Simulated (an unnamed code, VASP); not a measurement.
**SiO2 (Stishovite): VASP beside the unnamed code**

Wanted: the spread between two codes on one cell, functional and k mesh. The cell is taken from a series of runs on this material, whose earlier steps may have relaxed, scaled, displaced or heated it; both programs get it as it stands.

Method: plane waves, with VASP 6.6.1 beside it; PBEsol, in the unnamed code.

**1. Set-up**

Symmetry: P4_2/mnm, No. 136, tetragonal system. Conventional cell: a = 4.177 Å, b = 4.177 Å, c = 2.665 Å, α = 90.00°, β = 90.00°, γ = 90.00°. Nearest to Si lie 6 O at 1.76 to 1.81 Å. Nearest to O lie 3 Si at 1.76 to 1.81 Å. Farther neighbours and most contacts between anions are not listed.

Structure file:

```xyz
6
Lattice="4.1773 0.0000 0.0000 0.0000 4.1773 0.0000 0.0000 0.0000 2.6652" Properties=species:S:1:pos:R:3 pbc="T T T"
Si    0.0000    0.0000    0.0000
Si    2.0886    2.0886    1.3326
O     1.2767    1.2767    0.0000
O     0.8120    3.3653    1.3326
O     2.9006    2.9006    0.0000
O     3.3653    0.8120    1.3326
```

**2. VASP: zone-centre phonons, PBEsol**

Second derivatives magnify differences that forces hide, and they need a tight electronic threshold.

Lines of VASP's logs that name or quote its potential files are left out.

Input file INCAR:

```
SYSTEM = SiO2
PREC = Accurate
ENCUT = 600
EDIFF = 1E-08
NELM = 120
ISMEAR = 0
SIGMA = 0.01
LREAL = .FALSE.
ALGO = Normal
GGA = PS
NBANDS = 22
LORBIT = 11
LWAVE = .FALSE.
LCHARG = .FALSE.
ISIF = 2
IBRION = 8
LASPH = .TRUE.
GGA_COMPAT = .FALSE.
EFERMI = MIDGAP
KPAR = 2
```

Input file POSCAR:

```
SiO2
1.0
    4.1773000000      0.0000000000      0.0000000000
    0.0000000000      4.1773000000      0.0000000000
    0.0000000000      0.0000000000      2.6652000000
Si O
2 4
Direct
    0.0000000000      0.0000000000      0.0000000000
    0.5000000000      0.5000000000      0.5000000000
    0.3056219743      0.3056219743      0.0000000000
    0.1943780257      0.8056219743      0.5000000000
    0.6943780257      0.6943780257      0.0000000000
    0.8056219743      0.1943780257      0.5000000000
```

Input file KPOINTS:

```
Automatic mesh
0
Gamma
6 6 8
0 0 0
```

PAW data sets: Si and O (PBE family, release 64).

Started as:

```sh
$ mpirun -np 2 vasp_std
```

Numbers of over 12 decimals in the logs are rounded to 6 here.

What it wrote:

```text
[banner, memory and clock lines left out]
running    2 mpi-ranks, on    1 nodes
 distrk:  each k-point on    1 cores,    2 groups
 distr:  one band on    1 cores,    1 groups

 POSCAR found type information on POSCAR SiO
 POSCAR found :  2 types and       6 ions
|                                                                             |
|               ----> ADVICE to this user running VASP <----                  |
|                                                                             |
|     You enforced a specific xc type in the INCAR file but a different       |
|     [... a line on the potential file left out ...]
|     I HOPE YOU KNOW WHAT YOU ARE DOING!                                     |
|                                                                             |

 LDA part: xc-table for (Slater+PW92), standard interpolation
 POSCAR, INCAR and KPOINTS ok, starting setup
 FFT: planning ... GRIDC
 FFT: planning ... GRID_SOFT
 FFT: planning ... GRID
 WAVECAR not read
 entering main loop
       N       E                     dE             d eps       ncg     rms          rms(c)
DAV:   1     0.162380317036E+03    0.16238E+03   -0.19614E+04  2208   0.158E+03
DAV:   2    -0.455838929743E+02   -0.20796E+03   -0.19895E+03  2826   0.323E+02
DAV:   3    -0.531466894723E+02   -0.75628E+01   -0.75356E+01  2794   0.617E+01
DAV:   4    -0.532010367212E+02   -0.54347E-01   -0.54324E-01  2722   0.597E+00
DAV:   5    -0.532015495985E+02   -0.51288E-03   -0.51283E-03  2740   0.553E-01    0.171E+01
DAV:   6    -0.490249789404E+02    0.41766E+01   -0.14407E+01  2638   0.258E+01    0.815E+00
DAV:   7    -0.489958094856E+02    0.29169E-01   -0.50323E-01  2542   0.463E+00    0.301E+00
DAV:   8    -0.489865620202E+02    0.92475E-02   -0.18310E-02  2650   0.133E+00    0.995E-01
DAV:   9    -0.489866998320E+02   -0.13781E-03   -0.46942E-03  2680   0.669E-01    0.263E-01
DAV:  10    -0.489867979271E+02   -0.98095E-04   -0.31466E-04  2638   0.146E-01    0.366E-02
DAV:  11    -0.489867808426E+02    0.17084E-04   -0.68041E-05  2704   0.613E-02    0.711E-03
DAV:  12    -0.489867809034E+02   -0.60757E-07   -0.51877E-06  2596   0.168E-02    0.314E-03
DAV:  13    -0.489867809036E+02   -0.19782E-09   -0.61570E-07  2680   0.601E-03    0.294E-03
DAV:  14    -0.489867809105E+02   -0.68931E-08   -0.13010E-08  1880   0.900E-04
   1 F= -.48986781E+02 E0= -.48986781E+02  d E =0.000000E+00
 Linear response reoptimize wavefunctions to high precision
DAV:   1    -0.489867809167E+02   -0.61909E-08   -0.38713E-09  1902   0.505E-04
DAV:   2    -0.489867809167E+02   -0.54115E-10   -0.60650E-10  1592   0.196E-04
 Linear response DOF=           4
 Linear response progress:
  Degree of freedom:   1/  4
       N       E                     dE             d eps       ncg     rms          rms(c)
RMM:   1    -0.320381836870E-01   -0.32038E-01    0.11885E-01 12906   0.188E+00
RMM:   2    -0.232892119362E-01    0.87490E-02   -0.51338E-03  7590   0.494E-01    0.157E-01
RMM:   3    -0.224876864959E-01    0.80153E-03   -0.58330E-04  7798   0.112E-01    0.100E-01
RMM:   4    -0.220122364303E-01    0.47545E-03   -0.36060E-04  7766   0.124E-01    0.212E-02
RMM:   5    -0.219791049988E-01    0.33131E-04   -0.76629E-06  7910   0.280E-02    0.757E-03
RMM:   6    -0.219764907149E-01    0.26143E-05    0.14006E-05  7703   0.968E-03    0.130E-03
RMM:   7    -0.219789406744E-01   -0.24500E-05    0.46556E-06  7995   0.187E-03    0.634E-04
RMM:   8    -0.219813055115E-01   -0.23648E-05   -0.12731E-06  7824   0.750E-04    0.990E-05
RMM:   9    -0.219815959789E-01   -0.29047E-06   -0.23484E-06  8029   0.158E-04    0.431E-05
RMM:  10    -0.219817301195E-01   -0.13414E-06   -0.33778E-06  7991   0.728E-05    0.136E-05
RMM:  11    -0.219816045634E-01    0.12556E-06   -0.29010E-06  8126   0.370E-05    0.331E-06
RMM:  12    -0.219815249315E-01    0.79632E-07   -0.14942E-06  7895   0.304E-05    0.849E-07
RMM:  13    -0.219815068304E-01    0.18101E-07   -0.12204E-06  6185   0.275E-05    0.376E-07
RMM:  14    -0.219815200708E-01   -0.13240E-07   -0.14162E-06  5557   0.271E-05    0.668E-08
 first order change of Fermi-energy   0.14985E-04
 force on displaced ion       1 direction 1 : -32.267   8.290   0.000
 Linear response progress:
  Degree of freedom:   2/  4
       N       E                     dE             d eps       ncg     rms          rms(c)
RMM:   1    -0.181992551742E-01   -0.18199E-01    0.36989E-02  6412   0.123E+00
RMM:   2    -0.158223151858E-01    0.23769E-02   -0.10573E-03  4784   0.225E-01    0.186E-01
RMM:   3    -0.157582273661E-01    0.64088E-04   -0.12292E-04  4886   0.645E-02    0.110E-01
RMM:   4    -0.158444274768E-01   -0.86200E-04   -0.17864E-04  4781   0.726E-02    0.826E-03
RMM:   5    -0.158116546893E-01    0.32773E-04   -0.70048E-06  4882   0.120E-02    0.185E-03
RMM:   6    -0.158094687423E-01    0.21859E-05   -0.70218E-07  5008   0.147E-03    0.717E-04
RMM:   7    -0.158071088052E-01    0.23599E-05   -0.29777E-07  5042   0.613E-04    0.145E-04
RMM:   8    -0.158068532193E-01    0.25559E-06   -0.45878E-08  4975   0.118E-04    0.455E-05
RMM:   9    -0.158069666695E-01   -0.11345E-06   -0.13203E-08  5104   0.503E-05    0.350E-06
RMM:  10    -0.158069624813E-01    0.41882E-08   -0.23996E-08  4948   0.238E-05    0.170E-06
 first order change of Fermi-energy   0.30858E-05
 force on displaced ion       1 direction 3 :   0.000   0.000 -24.410
 Linear response progress:
  Degree of freedom:   3/  4
       N       E                     dE             d eps       ncg     rms          rms(c)
RMM:   1    -0.381179640283E+00   -0.38118E+00    0.32546E-01  8284   0.383E+00
RMM:   2    -0.373712248264E+00    0.74674E-02   -0.88605E-03  7565   0.593E-01    0.228E-01
RMM:   3    -0.374854610962E+00   -0.11424E-02   -0.12462E-03  7019   0.212E-01    0.124E-01
RMM:   4    -0.376740542225E+00   -0.18859E-02   -0.96233E-04  7345   0.170E-01    0.346E-02
RMM:   5    -0.376880159657E+00   -0.13962E-03   -0.41555E-05  7850   0.357E-02    0.101E-02
RMM:   6    -0.376934868806E+00   -0.54709E-04   -0.11733E-06  8030   0.551E-03    0.272E-03
RMM:   7    -0.376935240795E+00   -0.37199E-06   -0.14330E-07  7953   0.223E-03    0.475E-04
RMM:   8    -0.376933437650E+00    0.18031E-05   -0.29888E-07  8123   0.533E-04    0.218E-04
RMM:   9    -0.376934930327E+00   -0.14927E-05   -0.17040E-07  8071   0.266E-04    0.422E-05
RMM:  10    -0.376934597200E+00    0.33313E-06   -0.33845E-07  8106   0.161E-04    0.116E-05
RMM:  11    -0.376934676153E+00   -0.78952E-07   -0.29233E-07  8191   0.116E-04    0.372E-06
RMM:  12    -0.376934670843E+00    0.53093E-08   -0.44579E-07  8111   0.108E-04    0.117E-06
RMM:  13    -0.376934681164E+00   -0.10321E-07   -0.40291E-07  7115   0.105E-04    0.370E-07
RMM:  14    -0.376934680801E+00    0.36309E-09   -0.34040E-07  6163   0.104E-04    0.139E-07
RMM:  15    -0.376934681666E+00   -0.86508E-09   -0.35844E-07  5885   0.103E-04    0.654E-08
 first order change of Fermi-energy   0.16892E+00
 force on displaced ion       3 direction 1 : -22.559 -11.006   0.000
 Linear response progress:
  Degree of freedom:   4/  4
       N       E                     dE             d eps       ncg     rms          rms(c)
RMM:   1    -0.357497210660E+00   -0.35750E+00    0.36616E-01  7194   0.384E+00
RMM:   2    -0.351656917735E+00    0.58403E-02   -0.77914E-03  6512   0.550E-01    0.225E-01
RMM:   3    -0.353053227544E+00   -0.13963E-02   -0.82189E-04  5828   0.183E-01    0.122E-01
RMM:   4    -0.355374841777E+00   -0.23216E-02   -0.81462E-04  5942   0.179E-01    0.232E-02
RMM:   5    -0.355276954728E+00    0.97887E-04   -0.27986E-05  6768   0.374E-02    0.271E-03
RMM:   6    -0.355329407714E+00   -0.52453E-04   -0.17699E-06  7061   0.577E-03    0.108E-03
RMM:   7    -0.355319677216E+00    0.97305E-05   -0.51280E-07  7032   0.142E-03    0.169E-04
RMM:   8    -0.355320881570E+00   -0.12044E-05   -0.30459E-08  7097   0.264E-04    0.746E-05
RMM:   9    -0.355321198466E+00   -0.31690E-06   -0.26500E-08  7187   0.135E-04    0.774E-06
RMM:  10    -0.355321327273E+00   -0.12881E-06   -0.45563E-08  6920   0.924E-05    0.524E-06
RMM:  11    -0.355321315918E+00    0.11355E-07   -0.69661E-08  6739   0.854E-05    0.710E-07
RMM:  12    -0.355321317542E+00   -0.16236E-08   -0.79072E-08  5313   0.832E-05    0.178E-07
 first order change of Fermi-energy   0.35062E-03
 force on displaced ion       3 direction 3 :   0.005   0.005 -20.468
 Linear response finished
```

Hardware: 2 MPI ranks of AMD EPYC 9R45 (Zen 5), shared host.

OUTCAR, selected parts (step 2):

```text
ion  position               nearest neighbor table
   1  0.000  0.000  0.000-   4 1.76   6 1.76   4 1.76   6 1.76   5 1.81   3 1.81
   2  0.500  0.500  0.500-   3 1.76   5 1.76   3 1.76   5 1.76   4 1.81   6 1.81
   3  0.306  0.306  0.000-   2 1.76   2 1.76   1 1.81
   4  0.194  0.806  0.500-   1 1.76   1 1.76   2 1.81
   5  0.694  0.694  0.000-   2 1.76   2 1.76   1 1.81
   6  0.806  0.194  0.500-   1 1.76   1 1.76   2 1.81

  LATTYP: Found a simple tetragonal cell.
 ALAT       =     4.1773000000
 C/A-ratio  =     0.6380197735

 Subroutine GETGRP returns: Found 16 space group operations
 (whereof  8 operations were pure point group operations)

The static configuration has the point symmetry D_2h.
 The point group associated with its full space group is D_4h.

 Found     50 irreducible k-points:

   k-points           NKPTS =     50   k-points in BZ     NKDIM =     50   number of bands    NBANDS=     22

   dimension x,y,z NGX =    36 NGY =   36 NGZ =   24
   dimension x,y,z NGXF=    72 NGYF=   72 NGZF=   48

   ENCUT  =  600.0 eV  44.10 Ry    6.64 a.u.   8.34  8.34  5.32*2*pi/ulx,y,z

   NELECT =      32.0000    total number of electrons

 k-points in reciprocal lattice and weights: Automatic mesh
   0.00000000  0.00000000  0.00000000       0.003
   0.16666667  0.00000000  0.00000000       0.014
   0.33333333  0.00000000  0.00000000       0.014
   0.50000000  0.00000000  0.00000000       0.007
   0.16666667  0.16666667  0.00000000       0.014
   0.33333333  0.16666667  0.00000000       0.028
   0.50000000  0.16666667  0.00000000       0.014
   0.33333333  0.33333333  0.00000000       0.014
   0.50000000  0.33333333  0.00000000       0.014
[...]
0.50000000  0.33333333  0.50000000       0.014
   0.50000000  0.50000000  0.50000000       0.003

 average (electrostatic) potential at core
       1 -80.8602       2 -80.8602       3 -66.6952       4 -66.6952       5 -66.6952
       6 -66.6952

[...]
2.08865      2.08865      1.33260         0.000000     -0.000000      0.000000
      1.27667      1.27667      0.00000        -0.024236     -0.024236     -0.000000
      0.81198      3.36532      1.33260         0.024236     -0.024236      0.000000
      2.90063      2.90063      0.00000         0.024236      0.024236      0.000000
      3.36532      0.81198      1.33260        -0.024236      0.024236      0.000000
 -----------------------------------------------------------------------------------
    total drift:                                0.000000      0.000000      0.000000

 Eigenvectors and eigenvalues of the dynamical matrix
 ----------------------------------------------------

   1 f  =   28.333355 THz   178.023722 2PiTHz  945.099006 cm-1   117.177290 meV
             X         Y         Z           dx          dy          dz
      0.000000  0.000000  0.000000    -0.000000    0.000000   -0.000000
      2.088650  2.088650  1.332600    -0.000000   -0.000000   -0.000000
      1.276675  1.276675  0.000000     0.353553    0.353553   -0.000000
      0.811975  3.365325  1.332600     0.353553   -0.353553   -0.000000
      2.900625  2.900625  0.000000    -0.353553   -0.353553   -0.000000
      3.365325  0.811975  1.332600    -0.353553    0.353553    0.000000

   2 f  =   24.768255 THz   155.623539 2PiTHz  826.180073 cm-1   102.433228 meV
             X         Y         Z           dx          dy          dz
      0.000000  0.000000  0.000000    -0.064247    0.305382    0.000000
      2.088650  2.088650  1.332600    -0.372779   -0.477593    0.000000
      1.276675  1.276675  0.000000     0.266141    0.365166    0.000000
      0.811975  3.365325  1.332600     0.023297   -0.251112   -0.000000
      2.900625  2.900625  0.000000     0.266141    0.365166    0.000000
      3.365325  0.811975  1.332600     0.023297   -0.251112   -0.000000

   3 f  =   24.768255 THz   155.623539 2PiTHz  826.180073 cm-1   102.433228 meV
             X         Y         Z           dx          dy          dz
      0.000000  0.000000  0.000000    -0.477593    0.372779    0.000000
      2.088650  2.088650  1.332600     0.305382    0.064247    0.000000
      1.276675  1.276675  0.000000    -0.251112   -0.023297   -0.000000
      0.811975  3.365325  1.332600     0.365166   -0.266141    0.000000
      2.900625  2.900625  0.000000    -0.251112   -0.023297    0.000000
      3.365325  0.811975  1.332600     0.365166   -0.266141    0.000000

   4 f  =   22.896601 THz   143.863587 2PiTHz  763.748402 cm-1    94.692691 meV
             X         Y         Z           dx          dy          dz
      0.000000  0.000000  0.000000     0.000000    0.000000   -0.319789
      2.088650  2.088650  1.332600    -0.000000   -0.000000    0.319789
      1.276675  1.276675  0.000000     0.000000    0.000000   -0.445945
      0.811975  3.365325  1.332600    -0.000000    0.000000    0.445945
      2.900625  2.900625  0.000000     0.000000   -0.000000   -0.445945
      3.365325  0.811975  1.332600     0.000000    0.000000    0.445945

   5 f  =   22.583110 THz   141.893864 2PiTHz  753.291459 cm-1    93.396196 meV
             X         Y         Z           dx          dy          dz
      0.000000  0.000000  0.000000     0.000000   -0.000000   -0.000000
      2.088650  2.088650  1.332600    -0.000000    0.000000   -0.000000
      1.276675  1.276675  0.000000    -0.353553   -0.353553   -0.000000
      0.811975  3.365325  1.332600     0.353553   -0.353553    0.000000
      2.900625  2.900625  0.000000     0.353553    0.353553   -0.000000
      3.365325  0.811975  1.332600    -0.353553    0.353553    0.000000

   6 f  =   19.998408 THz   125.653702 2PiTHz  667.075078 cm-1    82.706732 meV
             X         Y         Z           dx          dy          dz
      0.000000  0.000000  0.000000     0.000000   -0.000000    0.516124
      2.088650  2.088650  1.332600    -0.000000   -0.000000    0.516124
      1.276675  1.276675  0.000000    -0.000000    0.000000   -0.341772
      0.811975  3.365325  1.332600     0.000000   -0.000000   -0.341772
      2.900625  2.900625  0.000000     0.000000   -0.000000   -0.341772
      3.365325  0.811975  1.332600     0.000000    0.000000   -0.341772

   7 f  =   17.604013 THz   110.609275 2PiTHz  587.206663 cm-1    72.804315 meV
             X         Y         Z           dx          dy          dz
      0.000000  0.000000  0.000000     0.000000    0.000000   -0.000000
      2.088650  2.088650  1.332600    -0.000000   -0.000000    0.000000
      1.276675  1.276675  0.000000    -0.000000    0.000000   -0.035396
      0.811975  3.365325  1.332600    -0.000000   -0.000000    0.706220
      2.900625  2.900625  0.000000     0.000000   -0.000000    0.035396
      3.365325  0.811975  1.332600     0.000000    0.000000   -0.706220

   8 f  =   17.604013 THz   110.609275 2PiTHz  587.206663 cm-1    72.804315 meV
             X         Y         Z           dx          dy          dz
      0.000000  0.000000  0.000000    -0.000000    0.000000   -0.000000
      2.088650  2.088650  1.332600     0.000000   -0.000000   -0.000000
      1.276675  1.276675  0.000000     0.000000   -0.000000    0.706220
      0.811975  3.365325  1.332600     0.000000    0.000000    0.035396
      2.900625  2.900625  0.000000    -0.000000    0.000000   -0.706220
      3.365325  0.811975  1.332600    -0.000000   -0.000000   -0.035396

   9 f  =   17.576064 THz   110.433666 2PiTHz  586.274381 cm-1    72.688726 meV
             X         Y         Z           dx          dy          dz
      0.000000  0.000000  0.000000    -0.000000   -0.000000    0.000000
      2.088650  2.088650  1.332600     0.000000   -0.000000    0.000000
      1.276675  1.276675  0.000000     0.353553   -0.353553   -0.000000
      0.811975  3.365325  1.332600     0.353553    0.353553    0.000000
      2.900625  2.900625  0.000000    -0.353553    0.353553    0.000000
      3.365325  0.811975  1.332600    -0.353553   -0.353553   -0.000000

  10 f  =   17.476761 THz   109.809728 2PiTHz  582.962000 cm-1    72.278044 meV
             X         Y         Z           dx          dy          dz
      0.000000  0.000000  0.000000     0.550219    0.294982   -0.000000
      2.088650  2.088650  1.332600    -0.481990   -0.128794   -0.000000
      1.276675  1.276675  0.000000    -0.295136   -0.166945    0.000000
      0.811975  3.365325  1.332600     0.249930    0.056834   -0.000000
      2.900625  2.900625  0.000000    -0.295136   -0.166945   -0.000000
      3.365325  0.811975  1.332600     0.249930    0.056834    0.000000

  11 f  =   17.476761 THz   109.809728 2PiTHz  582.962000 cm-1    72.278044 meV
             X         Y         Z           dx          dy          dz
      0.000000  0.000000  0.000000    -0.128794    0.481990   -0.000000
      2.088650  2.088650  1.332600     0.294982   -0.550219   -0.000000
      1.276675  1.276675  0.000000     0.056834   -0.249930   -0.000000
      0.811975  3.365325  1.332600    -0.166945    0.295136   -0.000000
      2.900625  2.900625  0.000000     0.056834   -0.249930    0.000000
      3.365325  0.811975  1.332600    -0.166945    0.295136    0.000000

  12 f  =   13.781998 THz    86.594846 2PiTHz  459.717961 cm-1    56.997737 meV
             X         Y         Z           dx          dy          dz
      0.000000  0.000000  0.000000    -0.401641    0.023886   -0.000000
      2.088650  2.088650  1.332600    -0.462811    0.231189    0.000000
      1.276675  1.276675  0.000000     0.351768   -0.306352    0.000000
      0.811975  3.365325  1.332600     0.220832    0.137393   -0.000000
      2.900625  2.900625  0.000000     0.351768   -0.306352    0.000000
      3.365325  0.811975  1.332600     0.220832    0.137393    0.000000

  13 f  =   13.781998 THz    86.594846 2PiTHz  459.717961 cm-1    56.997737 meV
             X         Y         Z           dx          dy          dz
      0.000000  0.000000  0.000000     0.231189    0.462811    0.000000
      2.088650  2.088650  1.332600     0.023886    0.401641    0.000000
      1.276675  1.276675  0.000000     0.137393   -0.220832   -0.000000
      0.811975  3.365325  1.332600    -0.306352   -0.351768    0.000000
      2.900625  2.900625  0.000000     0.137393   -0.220832    0.000000
      3.365325  0.811975  1.332600    -0.306352   -0.351768   -0.000000
    [... 43 further lines ...]
      2.900625  2.900625  0.000000     0.000000   -0.000000   -0.364955
      3.365325  0.811975  1.332600     0.000000   -0.000000   -0.364955

 ELASTIC MODULI CONTR FROM IONIC RELAXATION (kBar)
 Direction    XX          YY          ZZ          XY          YZ          ZX
 --------------------------------------------------------------------------------
 XX        -951.4706    254.4797    -67.4299      0.0000     -0.0000     -0.0000
 YY         254.4797   -951.4706    -67.4299      0.0000      0.0000      0.0000
 ZZ         -67.4299    -67.4299    -13.0469     -0.0000      0.0000      0.0000
 XY           0.0000      0.0000      0.0000    -16.2167     -0.0000     -0.0000
 YZ          -0.0000      0.0000      0.0000     -0.0000    -74.6919      0.0000
 ZX          -0.0000      0.0000      0.0000     -0.0000      0.0000    -96.1912
 --------------------------------------------------------------------------------
```

[end of part 1 of 2]

[Lines on the potential files, build, host, timing and source positions are cut from VASP's logs without a mark.]

[Logs are printed without paths, hosts, clocks, repeated set-up lines and the standing remarks that a program may print on its own settings, such as how far it seeks lower states.]

[Hosts, paths, dates, database ids (printed as entryN), source tags and the programs' standing remarks are cut or masked in the printed files.]

[VASP runs that did not converge can be left out without a line of their own.]
